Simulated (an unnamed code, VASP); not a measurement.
# Cross-check of LaS between VASP and the unnamed code, part 2 of 2

Aim: how closely do two programs agree when they are given the same cell, functional and k mesh?

VASP 6.6.1 and the unnamed code.

So far: Set-up; the unnamed code: zone-centre phonons, LDA.

## (3) VASP: zone-centre phonons, LDA

Level of this step: LDA; plane waves and PAW (La, S) (VASP).

The same cell, functional (in two slightly different forms), mesh and smearing now go to VASP, with its own data sets and cutoff.

Lines of VASP's logs that name or quote its potential files are left out.

INCAR reads:

```
SYSTEM = LaS
PREC = Accurate
ENCUT = 450
EDIFF = 1E-08
NELM = 100
ISMEAR = 1
SIGMA = 0.15
LREAL = .FALSE.
ALGO = Normal
GGA = CA
NBANDS = 14
LORBIT = 11
LWAVE = .FALSE.
LCHARG = .FALSE.
KPAR = 2
IBRION = 8
ISIF = 2
```

POSCAR reads:

```
LaS
1.0
    0.0000000000      2.8832253057      2.8832253057
    2.8832253057      0.0000000000      2.8832253057
    2.8832253057      2.8832253057      0.0000000000
La S
1 1
Direct
    0.0000000000      0.0000000000      0.0000000000
    0.5000000000      0.5000000000      0.5000000000
```

KPOINTS reads:

```
Automatic mesh
0
Gamma
10 10 10
0 0 0
```

Potentials, in the order of the species: La and S (LDA family, release 64).

Started as:

```
$ mpirun -np 2 vasp_std
```

Numbers of over 12 decimals in the logs are rounded to 6 here.

The program printed:

```text
[banner, memory and clock lines left out]
running    2 mpi-ranks, on    1 nodes
 distrk:  each k-point on    1 cores,    2 groups
 distr:  one band on    1 cores,    1 groups

 POSCAR found type information on POSCAR LaS
 POSCAR found :  2 types and       2 ions
 LDA part: xc-table for (Slater(with rela. corr.)+CA(PZ))
 , standard interpolation
 POSCAR, INCAR and KPOINTS ok, starting setup
 FFT: planning ... GRIDC
 FFT: planning ... GRID_SOFT
 FFT: planning ... GRID
 WAVECAR not read
 entering main loop
       N       E                     dE             d eps       ncg     rms          rms(c)
DAV:   1     0.132912649874E+03    0.13291E+03   -0.56437E+03  1324   0.142E+03
DAV:   2     0.164850554665E+01   -0.13126E+03   -0.12501E+03  1684   0.231E+02
DAV:   3    -0.140382280417E+02   -0.15687E+02   -0.14883E+02  2008   0.100E+02
DAV:   4    -0.149593715978E+02   -0.92114E+00   -0.86987E+00  2284   0.219E+01
DAV:   5    -0.150183896720E+02   -0.59018E-01   -0.58335E-01  2004   0.461E+00    0.533E+00
DAV:   6    -0.148379202016E+02    0.18047E+00   -0.50308E-01  2000   0.343E+00    0.363E+00
DAV:   7    -0.148135851785E+02    0.24335E-01   -0.10830E-01  2316   0.226E+00    0.157E+00
DAV:   8    -0.148106390089E+02    0.29462E-02   -0.18812E-02  2244   0.113E+00    0.289E-01
DAV:   9    -0.148100484225E+02    0.59059E-03   -0.39248E-03  2256   0.562E-01    0.923E-02
DAV:  10    -0.148100258497E+02    0.22573E-04   -0.37632E-04  2202   0.143E-01    0.344E-02
DAV:  11    -0.148100252243E+02    0.62544E-06   -0.25873E-05  2148   0.443E-02    0.178E-02
DAV:  12    -0.148100247819E+02    0.44234E-06   -0.44125E-06  2468   0.194E-02    0.448E-03
DAV:  13    -0.148100247603E+02    0.21621E-07   -0.52323E-07  2158   0.504E-03    0.225E-03
DAV:  14    -0.148100247643E+02   -0.40159E-08   -0.29873E-08  1884   0.137E-03
   1 F= -.14810025E+02 E0= -.14810565E+02  d E =0.161955E-02
 Linear response reoptimize wavefunctions to high precision
DAV:   1    -0.148100247641E+02    0.19509E-09   -0.58922E-09  2208   0.814E-04
DAV:   2    -0.148100247641E+02    0.26830E-10   -0.19736E-10  1384   0.129E-04
 Linear response DOF=           2
 Linear response progress:
  Degree of freedom:   1/  2
       N       E                     dE             d eps       ncg     rms          rms(c)
RMM:   1    -0.255848201536E+00   -0.25585E+00   -0.47393E-01  4855   0.245E+01
RMM:   2    -0.247584508190E+00    0.82637E-02   -0.86686E-02  4813   0.302E+00    0.105E-01
RMM:   3    -0.249554774108E+00   -0.19703E-02   -0.30536E-02  6232   0.123E+00    0.681E-02
RMM:   4    -0.250873716537E+00   -0.13189E-02   -0.92814E-03  7032   0.504E-01    0.646E-02
RMM:   5    -0.252106221414E+00   -0.12325E-02   -0.18304E-03  6425   0.280E-01    0.221E-02
RMM:   6    -0.252381446569E+00   -0.27523E-03   -0.92736E-04  7473   0.139E-01    0.161E-02
RMM:   7    -0.252455914338E+00   -0.74468E-04   -0.38472E-04  6921   0.927E-02    0.104E-02
RMM:   8    -0.252659886143E+00   -0.20397E-03   -0.10596E-04  6795   0.645E-02    0.484E-03
RMM:   9    -0.252780442220E+00   -0.12056E-03   -0.63583E-05  7376   0.395E-02    0.319E-03
RMM:  10    -0.252731618506E+00    0.48824E-04   -0.30466E-05  6884   0.261E-02    0.237E-03
RMM:  11    -0.252757585409E+00   -0.25967E-04   -0.15759E-05  7302   0.159E-02    0.522E-04
RMM:  12    -0.252758859834E+00   -0.12744E-05   -0.98551E-06  7065   0.117E-02    0.281E-04
RMM:  13    -0.252750790043E+00    0.80698E-05   -0.88359E-06  7028   0.896E-03    0.110E-03
RMM:  14    -0.252756536301E+00   -0.57463E-05   -0.66404E-06  7080   0.738E-03    0.716E-04
[...]
RMM:  22    -0.252769232423E+00   -0.85364E-07   -0.68477E-07  7259   0.457E-03    0.275E-05
RMM:  23    -0.252769041197E+00    0.19123E-06   -0.56511E-07  7088   0.454E-03    0.588E-05
RMM:  24    -0.252769053765E+00   -0.12568E-07   -0.50679E-07  7191   0.448E-03    0.689E-05
RMM:  25    -0.252769075250E+00   -0.21485E-07   -0.49848E-07  7118   0.446E-03    0.744E-05
RMM:  26    -0.252769016634E+00    0.58616E-07   -0.37214E-07  7196   0.444E-03    0.861E-05
RMM:  27    -0.252769031078E+00   -0.14444E-07   -0.34749E-07  7167   0.443E-03    0.898E-05
RMM:  28    -0.252769023229E+00    0.78492E-08   -0.31433E-07  7164   0.441E-03    0.950E-05
RMM:  29    -0.252769020740E+00    0.24887E-08   -0.26783E-07  7198   0.440E-03    0.983E-05
 first order change of Fermi-energy  -0.18335E-03
 force on displaced ion       1 direction 1 :  -7.281   0.000   0.000
 Linear response progress:
  Degree of freedom:   2/  2
       N       E                     dE             d eps       ncg     rms          rms(c)
RMM:   1    -0.117814275409E+00   -0.11781E+00   -0.88225E-02  7131   0.197E+00
RMM:   2    -0.106029707580E+00    0.11785E-01   -0.84574E-03  5018   0.875E-01    0.104E-01
RMM:   3    -0.106955887770E+00   -0.92618E-03   -0.21546E-03  6236   0.244E-01    0.420E-02
RMM:   4    -0.107612222242E+00   -0.65633E-03   -0.61075E-04  6123   0.137E-01    0.139E-02
RMM:   5    -0.107650051785E+00   -0.37830E-04   -0.17015E-04  7009   0.503E-02    0.143E-02
RMM:   6    -0.107653770460E+00   -0.37187E-05   -0.43736E-05  6783   0.291E-02    0.283E-03
RMM:   7    -0.107678049877E+00   -0.24279E-04   -0.13300E-05  6918   0.156E-02    0.105E-03
RMM:   8    -0.107685346277E+00   -0.72964E-05   -0.34244E-06  7012   0.938E-03    0.725E-04
RMM:   9    -0.107681074641E+00    0.42716E-05   -0.58882E-06  6925   0.607E-03    0.247E-04
RMM:  10    -0.107682373257E+00   -0.12986E-05   -0.63054E-06  7132   0.432E-03    0.149E-04
RMM:  11    -0.107682579823E+00   -0.20657E-06   -0.58807E-06  6903   0.342E-03    0.172E-04
RMM:  12    -0.107682923692E+00   -0.34387E-06   -0.46426E-06  6958   0.291E-03    0.482E-05
RMM:  13    -0.107682961401E+00   -0.37709E-07   -0.24619E-06  6921   0.259E-03    0.559E-05
RMM:  14    -0.107683089373E+00   -0.12797E-06   -0.18608E-06  6838   0.242E-03    0.107E-05
[...]
RMM:  18    -0.107683097085E+00    0.44294E-08   -0.63488E-07  6806   0.216E-03    0.509E-06
RMM:  19    -0.107683092701E+00    0.43838E-08   -0.44882E-07  6963   0.213E-03    0.951E-06
RMM:  20    -0.107683094585E+00   -0.18842E-08   -0.39468E-07  6898   0.212E-03    0.958E-06
RMM:  21    -0.107683103500E+00   -0.89144E-08   -0.31028E-07  7040   0.211E-03    0.640E-06
RMM:  22    -0.107683104307E+00   -0.80757E-09   -0.24493E-07  7093   0.210E-03    0.559E-06
RMM:  23    -0.107683106052E+00   -0.17445E-08   -0.19676E-07  6965   0.209E-03    0.567E-06
RMM:  24    -0.107683102959E+00    0.30923E-08   -0.20033E-07  6974   0.208E-03    0.887E-06
RMM:  25    -0.107683108078E+00   -0.51186E-08   -0.44646E-08  6957   0.208E-03    0.443E-06
 first order change of Fermi-energy  -0.83572E-05
 force on displaced ion       2 direction 1 :  -7.289   0.000   0.000
 Linear response finished
```

OUTCAR, selected parts (step 3):

```text
ion  position               nearest neighbor table
   1  0.000  0.000  0.000-   2 2.88   2 2.88   2 2.88   2 2.88   2 2.88   2 2.88
   2  0.500  0.500  0.500-   1 2.88   1 2.88   1 2.88   1 2.88   1 2.88   1 2.88

  LATTYP: Found a face centered cubic cell.
 ALAT       =     5.7664506114

 Subroutine GETGRP returns: Found 48 space group operations
 (whereof 48 operations were pure point group operations)

The static configuration has the point symmetry O_h .

 Found     47 irreducible k-points:

   k-points           NKPTS =     47   k-points in BZ     NKDIM =     47   number of bands    NBANDS=     14

   dimension x,y,z NGX =    28 NGY =   28 NGZ =   28
   dimension x,y,z NGXF=    56 NGYF=   56 NGZF=   56

   ENCUT  =  450.0 eV  33.07 Ry    5.75 a.u.   7.05  7.05  7.05*2*pi/ulx,y,z

   NELECT =      17.0000    total number of electrons

 k-points in reciprocal lattice and weights: Automatic mesh
   0.00000000  0.00000000  0.00000000       0.001
   0.10000000  0.00000000  0.00000000       0.008
   0.20000000  0.00000000  0.00000000       0.008
   0.30000000  0.00000000  0.00000000       0.008
   0.40000000  0.00000000  0.00000000       0.008
   0.50000000  0.00000000  0.00000000       0.004
   0.10000000  0.10000000  0.00000000       0.006
   0.20000000  0.10000000  0.00000000       0.024
   0.30000000  0.10000000  0.00000000       0.024
[...]
-0.30000000  0.40000000  0.20000000       0.024
  -0.30000000  0.50000000  0.20000000       0.012

 average (electrostatic) potential at core
       1 -94.9496       2 -83.6548

  Total        0.0001885      0.0001885      0.0001885      0.0000000      0.0000000     -0.0000000
  in kB        0.0063007      0.0063007      0.0063007      0.0000000      0.0000000     -0.0000000
  external PRESSURE =       0.0063007 kB  Pullay stress =       0.0000000 kB

  energy-cutoff  :      450.00
  volume of cell :       47.94
      direct lattice vectors                 reciprocal lattice vectors
     0.000000000  2.883225306  2.883225306    -0.173416902  0.173416902  0.173416902
     2.883225306  0.000000000  2.883225306     0.173416902 -0.173416902  0.173416902
     2.883225306  2.883225306  0.000000000     0.173416902  0.173416902 -0.173416902

 POSITION                                       TOTAL-FORCE (eV/Angst)
 -----------------------------------------------------------------------------------
      0.00000      0.00000      0.00000         0.000000     -0.000000     -0.000000
      2.88323      2.88323      2.88323        -0.000000      0.000000      0.000000
 -----------------------------------------------------------------------------------
    total drift:                                0.000000      0.000000      0.000000

 Eigenvectors and eigenvalues of the dynamical matrix
 ----------------------------------------------------

   1 f  =    8.268299 THz    51.951254 2PiTHz  275.800762 cm-1    34.194921 meV
             X         Y         Z           dx          dy          dz
      0.000000  0.000000  0.000000     0.000000    0.432892    0.000000
      2.883225  2.883225  2.883225     0.000000   -0.901446    0.000000

   2 f  =    8.268299 THz    51.951254 2PiTHz  275.800762 cm-1    34.194921 meV
             X         Y         Z           dx          dy          dz
      0.000000  0.000000  0.000000    -0.432892    0.000000    0.000000
      2.883225  2.883225  2.883225     0.901446    0.000000    0.000000

   3 f  =    8.268299 THz    51.951254 2PiTHz  275.800762 cm-1    34.194921 meV
             X         Y         Z           dx          dy          dz
      0.000000  0.000000  0.000000     0.000000    0.000000   -0.432892
      2.883225  2.883225  2.883225     0.000000    0.000000    0.901446

   4 f/i=    0.001723 THz     0.010826 2PiTHz    0.057473 cm-1     0.007126 meV
             X         Y         Z           dx          dy          dz
      0.000000  0.000000  0.000000     0.000000   -0.901446    0.000000
      2.883225  2.883225  2.883225     0.000000   -0.432892    0.000000

   5 f/i=    0.001723 THz     0.010826 2PiTHz    0.057473 cm-1     0.007126 meV
             X         Y         Z           dx          dy          dz
      0.000000  0.000000  0.000000     0.901446    0.000000    0.000000
      2.883225  2.883225  2.883225     0.432892    0.000000    0.000000

   6 f/i=    0.001723 THz     0.010826 2PiTHz    0.057473 cm-1     0.007126 meV
             X         Y         Z           dx          dy          dz
      0.000000  0.000000  0.000000     0.000000    0.000000    0.901446
      2.883225  2.883225  2.883225     0.000000    0.000000    0.432892

 ELASTIC MODULI CONTR FROM IONIC RELAXATION (kBar)
 Direction    XX          YY          ZZ          XY          YZ          ZX
 --------------------------------------------------------------------------------
 XX           0.0000      0.0000      0.0000      0.0000      0.0000      0.0000
 YY           0.0000      0.0000      0.0000      0.0000      0.0000      0.0000
 ZZ           0.0000      0.0000      0.0000      0.0000      0.0000      0.0000
 XY           0.0000      0.0000      0.0000      0.0000      0.0000      0.0000
 YZ           0.0000      0.0000      0.0000      0.0000      0.0000      0.0000
 ZX           0.0000      0.0000      0.0000      0.0000      0.0000      0.0000
 --------------------------------------------------------------------------------
```

This run has no spin polarisation. Its electron count is odd, so without a moment it is a metal by construction. Energies printed during the response cycles are not total energies of the cell.

## (4) Comparison

Known differences besides the PAW data sets themselves: the two LDA forms differ slightly; the cutoff is 420 eV in the unnamed code and 450 eV in VASP; the unnamed code makes its cores anew for this functional, VASP keeps those of its LDA data sets. Total energies have different zeros and are not compared.

The two programs side by side:

| quantity | unnamed code | VASP | difference |
| --- | --- | --- | --- |
| mode 4 to 6 (cm⁻¹) | 275.7 | 275.8 | -0.04 % |

## (5) What came out

```yaml
difference_in_mode_4_to_6_zone_centre_phonons_lda: -0.040 %
```

In words: The difference in mode 4 to 6 is -0.040 % (zone-centre phonons, LDA), within the 3 % picked in this series as the mark of a large difference. How closely two codes agree says nothing of how well the functional describes the real material.

[Lines on the potential files, build, host, timing and source positions are cut from VASP's logs without a mark.]

[Logs are printed without paths, hosts, clocks, repeated set-up lines and the standing remarks that a program may print on its own settings, such as how far it seeks lower states.]

[Hosts, paths, dates, database ids (printed as entryN), source tags and the programs' standing remarks are cut or masked in the printed files.]
